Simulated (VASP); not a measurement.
# TeH2O4 (P2_1/c) in VASP: electric field gradients with r2SCAN

Aim: the electric field gradients of TeH2O4 with r2SCAN.

Program: VASP 6.6.1. These are calculated values, not measurements. Logs are shortened: lines on timing, memory, paths and dates and some standing lists are left out, and cuts for length are marked.

### 1 The cell of the first run

The structure is monoclinic, space group P2_1/c (No. 14). The conventional cell has a = 5.895 Å, b = 4.853 Å, c = 5.225 Å, α = 90.00°, β = 116.15°, γ = 90.00°. Within 2.5 Å of Te (site symmetry -1) lie 6 O at 1.91 to 1.93 Å and 2 H at 2.44 Å. Within 1.3 Å of H (site symmetry 1) lie 1 O at 0.98 Å. O (site symmetry 1) has 1 H at 0.98 Å within 1.3 Å. Within 2.5 Å of O (site symmetry 1) lie 2 Te at 1.92 to 1.93 Å.

### 2 Electric field gradients, r2SCAN

POSCAR

```
TeH2O4
1.0
    5.8949633017      0.0000000000      0.0000000000
    0.0000000000      4.8530742000      0.0000000000
   -2.3025646928      0.0000000000      4.6901325479
Te H O
2 4 8
Direct
    0.0000000000      0.5000000000      0.5000000000
    0.0000000000      0.0000000000      0.0000000000
    0.6084047900      0.2596826700      0.1980043400
    0.3915952100      0.7596826700      0.3019956600
    0.3915952100      0.7403173300      0.8019956600
    0.6084047900      0.2403173300      0.6980043400
    0.6634018700      0.3649703100      0.3760356000
    0.3365981300      0.8649703100      0.1239644000
    0.3365981300      0.6350296900      0.6239644000
    0.6634018700      0.1350296900      0.8760356000
    0.1106994500      0.1867406600      0.3584789900
    0.8893005500      0.6867406600      0.1415210100
    0.8893005500      0.8132593400      0.6415210100
    0.1106994500      0.3132593400      0.8584789900
```

INCAR.step1

```
SYSTEM = TeH2O4
  PREC = Accurate
  ENCUT = 520
  ISMEAR = -1
  SIGMA = 0.02
  LREAL = .FALSE.
  LASPH = .TRUE.
  NELM = 100
  NBANDS = 45
  GGA = PE
  ALGO = Normal
  EDIFF = 1E-4
  LWAVE = .TRUE.
  LCHARG = .FALSE.
```

INCAR.step2

```
SYSTEM = TeH2O4
  PREC = Accurate
  ENCUT = 520
  EDIFF = 1E-8
  ISMEAR = -1
  SIGMA = 0.02
  LREAL = .FALSE.
  LASPH = .TRUE.
  NELM = 100
  ALGO = Normal
  ISIF = 2
  LWAVE = .FALSE.
  LCHARG = .FALSE.
  METAGGA = R2SCAN
  LMIXTAU = .TRUE.
  LEFG = .TRUE.
  NBANDS = 45
  ISTART = 1
```

KPOINTS

```
regular mesh
0
G
  4 4 5
  0 0 0
```

Potentials or basis: VASP PAW PBE potentials, release 64 (Te, H, O).

On the command line:

```bash
$ cat potpaw_PBE.64/Te/POTCAR potpaw_PBE.64/H/POTCAR potpaw_PBE.64/O/POTCAR > POTCAR
$ cp INCAR.step1 INCAR
$ mpirun -np 1 vasp_std > vasp.out
$ cp INCAR.step2 INCAR
$ mpirun -np 1 vasp_std > vasp.out
```

OUTCAR:

```text
SYSTEM = TeH2O4
   PREC = Accurate
   ENCUT = 520
   EDIFF = 1E-8
   ISMEAR = -1
   LREAL = .FALSE.
   LASPH = .TRUE.
   NELM = 100
   ISIF = 2
   METAGGA = R2SCAN
   ISTART = 1

 ion  position               nearest neighbor table
   1  0.000  0.500  0.500-   7 1.91   9 1.91  12 1.92  14 1.92  13 1.93  11 1.93   2 3.57   2 3.57
                             2 3.57   2 3.57
   2  0.000  0.000  0.000-   8 1.91  10 1.91  11 1.92  13 1.92  12 1.93  14 1.93   1 3.57   1 3.57
                             1 3.57   1 3.57
   3  0.608  0.260  0.198-   7 0.98
   4  0.392  0.760  0.302-   8 0.98
   5  0.392  0.740  0.802-   9 0.98
   6  0.608  0.240  0.698-  10 0.98
   7  0.663  0.365  0.376-   3 0.98   1 1.91
   8  0.337  0.865  0.124-   4 0.98   2 1.91
   9  0.337  0.635  0.624-   5 0.98   1 1.91
  10  0.663  0.135  0.876-   6 0.98   2 1.91
  11  0.111  0.187  0.358-   2 1.92   1 1.93
  12  0.889  0.687  0.142-   1 1.92   2 1.93
  13  0.889  0.813  0.642-   2 1.92   1 1.93
  14  0.111  0.313  0.858-   1 1.92   2 1.93

  LATTYP: Found a simple monoclinic cell.
 ALAT       =     5.2248586087
 B/A-ratio  =     0.9288431637
 C/A-ratio  =     1.1282531726
 COS(beta)  =    -0.4406941633

  Lattice vectors:

 A1 = (  -2.3025646928,   0.0000000000,   4.6901325479)
 A2 = (   0.0000000000,  -4.8530742000,   0.0000000000)
 A3 = (   5.8949633017,   0.0000000000,   0.0000000000)

Analysis of symmetry for initial positions (statically):
=====================================================================
 Subroutine PRICEL returns:
 Original cell was already a primitive cell.

 Routine SETGRP: Setting up the symmetry group for a
 simple monoclinic supercell.

 Subroutine GETGRP returns: Found  4 space group operations
 (whereof  2 operations were pure point group operations)
 out of a pool of  4 trial point group operations.

The static configuration has the point symmetry S_2 .
 The point group associated with its full space group is C_2h.

Analysis of symmetry for dynamics (positions and initial velocities):
=====================================================================
 Subroutine PRICEL returns:
 Original cell was already a primitive cell.

 Routine SETGRP: Setting up the symmetry group for a
 simple monoclinic supercell.

 Subroutine GETGRP returns: Found  4 space group operations
 (whereof  2 operations were pure point group operations)
 out of a pool of  4 trial point group operations.

The dynamic configuration has the point symmetry S_2 .
 The point group associated with its full space group is C_2h.

 Subroutine INISYM returns: Found  4 space group operations
 (whereof  2 operations are pure point group operations),
 and found     1 'primitive' translations

----------------------------------------------------------------------------------------

                                     Primitive cell

  volume of cell :     134.1786

  direct lattice vectors                    reciprocal lattice vectors
     5.894963302  0.000000000  0.000000000     0.169636340  0.000000000  0.083280940
     0.000000000  4.853074200  0.000000000     0.000000000  0.206054958  0.000000000
    -2.302564693  0.000000000  4.690132548     0.000000000  0.000000000  0.213213590

  length of vectors
     5.894963302  4.853074200  5.224858609     0.188976726  0.206054958  0.213213590

  position of ions in fractional coordinates (direct lattice)
     0.000000000  0.500000000  0.500000000
     0.000000000  0.000000000  0.000000000
     0.608404790  0.259682670  0.198004340
     0.391595210  0.759682670  0.301995660
     0.391595210  0.740317330  0.801995660
     0.608404790  0.240317330  0.698004340
     0.663401870  0.364970310  0.376035600
     0.336598130  0.864970310  0.123964400
     0.336598130  0.635029690  0.623964400
[... 124 lines left out ...]
   LRPA    =     F    only Hartree local field effects (RPA)
 non-spin polarized calculation
  energy-cutoff  :      520.00
  volume of cell :      134.18
 maximum number of plane-waves:      3644
 NGX is ok and might be reduce to    48
   NGX = 21   NGY = 19   NGZ = 19

 number of electron      64.0000014 magnetization

 Free energy of the ion-electron system (eV)
  ---------------------------------------------------
  ext. energy  EPLUGINS =         0.00000000
  ---------------------------------------------------
  free energy    TOTEN  =      -126.73262831 eV

  energy without entropy =     -126.73262831  energy(sigma->0) =     -126.73262831

 E-fermi :   2.6600     XC(G=0): -10.6263

 val. band max:        2.2561408795   @ k =   0.0000   0.0000   0.0000
 cond. band min:       4.8873942860   @ k =   0.0000   0.0000   0.0000
 fundamental gap:      2.6312534064
 Fermi energy:         2.6600385674

 k-point     1 :       0.0000    0.0000    0.0000
  band No.  band energies     occupation
      1     -19.4510      2.00000
      2     -17.3918      2.00000
      3     -17.1971      2.00000
      4     -17.0478      2.00000
      5     -16.7221      2.00000
      6     -16.7014      2.00000
[... 1117 lines left out ...]
     43      14.6812      0.00000
     44      15.0397      0.00000

 [... further k-points ...]

 [bands above 44 left out]

------------------------ aborting loop because EDIFF is reached ----------------------------------------

  FORCE on cell =-STRESS in cart. coord.  units (eV):
  Direction    XX          YY          ZZ          XY          YZ          ZX
  --------------------------------------------------------------------------------------
  -------------------------------------------------------------------------------------
  Total        0.2016478      0.1870617      0.1696561      0.0000000      0.0000000     -0.0087828
  in kB        2.4078026      2.2336350      2.0258019      0.0000000      0.0000000     -0.1048723
  external PRESSURE =       2.2224132 kB  Pullay stress =       0.0000000 kB

 VOLUME and BASIS-vectors are now :
 -----------------------------------------------------------------------------
  energy-cutoff  :      520.00
  volume of cell :      134.18
      direct lattice vectors                 reciprocal lattice vectors
     5.894963302  0.000000000  0.000000000     0.169636340  0.000000000  0.083280940
     0.000000000  4.853074200  0.000000000     0.000000000  0.206054958  0.000000000
    -2.302564693  0.000000000  4.690132548     0.000000000  0.000000000  0.213213590

 POSITION                                       TOTAL-FORCE (eV/Angst)
 -----------------------------------------------------------------------------------
     -1.15128      2.42654      2.34507         0.000000      0.000000      0.000000
      0.00000      0.00000      0.00000         0.000000      0.000000      0.000000
      3.13061      1.26026      0.92867        -0.003664      0.003454     -0.008710
      1.61307      3.68680      1.41640         0.003664      0.003454      0.008710
      0.46179      3.59281      3.76147         0.003664     -0.003454      0.008710
      1.97932      1.16628      3.27373        -0.003664     -0.003454     -0.008710
      3.04488      1.77123      1.76366         0.002111     -0.001877     -0.004723
      1.69880      4.19777      0.58141        -0.002111     -0.001877      0.004723
      0.54752      3.08185      2.92648        -0.002111      0.001877      0.004723
      1.89360      0.65531      4.10872         0.002111      0.001877     -0.004723
     -0.17285      0.90627      1.68131        -0.000082      0.003970      0.013793
      4.91653      3.33280      0.66375         0.000082      0.003970     -0.013793
      3.76525      3.94681      3.00882         0.000082     -0.003970     -0.013793
     -1.32413      1.52027      4.02638        -0.000082     -0.003970      0.013793
 -----------------------------------------------------------------------------------
    total drift:                               -0.000000      0.000000      0.000000

  FREE ENERGIE OF THE ION-ELECTRON SYSTEM (eV)
  ---------------------------------------------------
  free  energy   TOTEN  =      -126.7326283128 eV

  energy  without entropy=     -126.7326283127  energy(sigma->0) =     -126.73262831

 Electric field gradients (V/A^2)
---------------------------------------------------------------------
 ion       V_xx      V_yy      V_zz      V_xy      V_xz      V_yz
---------------------------------------------------------------------
   1     -29.785    10.642    19.144   -72.739   -49.200   -25.797
   2     -29.785    10.642    19.144    72.739   -49.200    25.797
   3     -15.530    -4.445    19.975    -1.573    -3.200    24.664
   4     -15.530    -4.445    19.975     1.573    -3.200   -24.664
   5     -15.530    -4.445    19.975    -1.573    -3.200    24.664
   6     -15.530    -4.445    19.975     1.573    -3.200   -24.664
   7      51.667   -69.366    17.699    58.491    28.200   100.110
   8      51.667   -69.366    17.699   -58.491    28.200  -100.110
   9      51.667   -69.366    17.699    58.491    28.200   100.110
  10      51.667   -69.366    17.699   -58.491    28.200  -100.110
  11     -63.168    23.720    39.449   -81.030   -24.519    95.799
  12     -63.168    23.720    39.449    81.030   -24.519   -95.799
  13     -63.168    23.720    39.449   -81.030   -24.519    95.799
  14     -63.168    23.720    39.449    81.030   -24.519   -95.799
---------------------------------------------------------------------

 Electric field gradients after diagonalization (V/A^2)
 (convention: |V_zz| > |V_xx| > |V_yy|)
----------------------------------------------------------------------
 ion       V_xx      V_yy      V_zz     asymmetry (V_yy - V_xx)/ V_zz
----------------------------------------------------------------------
   1      68.755    39.887  -108.641       0.266
   2      68.755    39.887  -108.641       0.266
   3     -19.787   -15.746    35.533       0.114
   4     -19.787   -15.746    35.533       0.114
   5     -19.787   -15.746    35.533       0.114
   6     -19.787   -15.746    35.533       0.114
   7     126.950    14.297  -141.247       0.798
   8     126.950    14.297  -141.247       0.798
   9     126.950    14.297  -141.247       0.798
  10     126.950    14.297  -141.247       0.798
  11    -118.797   -34.487   153.284       0.550
  12    -118.797   -34.487   153.284       0.550
  13    -118.797   -34.487   153.284       0.550
  14    -118.797   -34.487   153.284       0.550
----------------------------------------------------------------------

           NMR quadrupolar parameters

 Cq : quadrupolar parameter    Cq=e*Q*V_zz/h
 eta: asymmetry parameters     (V_yy - V_xx)/ V_zz
 Q  : nuclear electric quadrupole moment in mb (millibarn)
----------------------------------------------------------------------
 ion       Cq(MHz)       eta       Q (mb)
----------------------------------------------------------------------
   1      -0.263       0.266       1.000
   2      -0.263       0.266       1.000
   3       0.086       0.114       1.000
   4       0.086       0.114       1.000
   5       0.086       0.114       1.000
   6       0.086       0.114       1.000
   7      -0.342       0.798       1.000
   8      -0.342       0.798       1.000
   9      -0.342       0.798       1.000
  10      -0.342       0.798       1.000
  11       0.371       0.550       1.000
  12       0.371       0.550       1.000
  13       0.371       0.550       1.000
  14       0.371       0.550       1.000
----------------------------------------------------------------------
```

Run time: 22 min. Hardware: 1 thread of AMD EPYC 7R43 (Zen 3), shared host; peak memory 0.34 GiB.

Results:

| Item | Value |
| --- | --- |
| Free energy | -126.7326 eV |
| Pressure | 0.2 GPa |
| Largest force | 0.014 eV/Å |
| Band gap on the k mesh | 2.63 eV |
| Largest electric field gradient by atom | Te -108.6; H +35.5; O -141.2, +153.3 (each value once) V/Å² |

Forces in eV/Å, atoms in the order of the input:
```
Te   0.000  0.000  0.000
Te   0.000  0.000  0.000
H   -0.004  0.003 -0.009
H    0.004  0.003  0.009
H    0.004 -0.003  0.009
H   -0.004 -0.003 -0.009
O    0.002 -0.002 -0.005
O   -0.002 -0.002  0.005
O   -0.002  0.002  0.005
O    0.002  0.002 -0.005
O    0.000  0.004  0.014
O    0.000  0.004 -0.014
O    0.000 -0.004 -0.014
O    0.000 -0.004  0.014
```

Levels at points of the mesh, in eV from the valence-band top:
| k point | band 30 | band 31 | band 32 | band 33 | band 34 | band 35 |
| --- | --- | --- | --- | --- | --- | --- |
| (0.00, 0.00, 0.00) | -0.74 | -0.65 | 0.00 | 2.63 | 6.68 | 7.42 |
| (0.50, 0.00, 0.00) | -0.84 | -0.63 | -0.25 | 3.33 | 6.86 | 7.58 |
| (0.00, 0.50, 0.00) | -0.62 | -0.48 | -0.48 | 4.10 | 4.10 | 8.48 |
| (0.50, 0.50, 0.00) | -0.64 | -0.46 | -0.46 | 4.24 | 4.24 | 8.89 |

Electric field gradients, principal values (V/Å²):
```
atom    least    middle  greatest (by size)
1 Te   39.887    68.755            -108.641
2 Te   39.887    68.755            -108.641
 3 H  -15.746   -19.787              35.533
 4 H  -15.746   -19.787              35.533
 5 H  -15.746   -19.787              35.533
 6 H  -15.746   -19.787              35.533
 7 O   14.297   126.950            -141.247
 8 O   14.297   126.950            -141.247
 9 O   14.297   126.950            -141.247
10 O   14.297   126.950            -141.247
11 O  -34.487  -118.797             153.284
12 O  -34.487  -118.797             153.284
13 O  -34.487  -118.797             153.284
14 O  -34.487  -118.797             153.284
```

Caveat: without QUAD_EFG the Cq values of the log hold for a quadrupole moment of 1 mb, not for the nuclei; the PAW data sets were made with another functional, which shifts forces and pressure a little; spin-orbit coupling is left out, which moves the levels of the heavy elements.
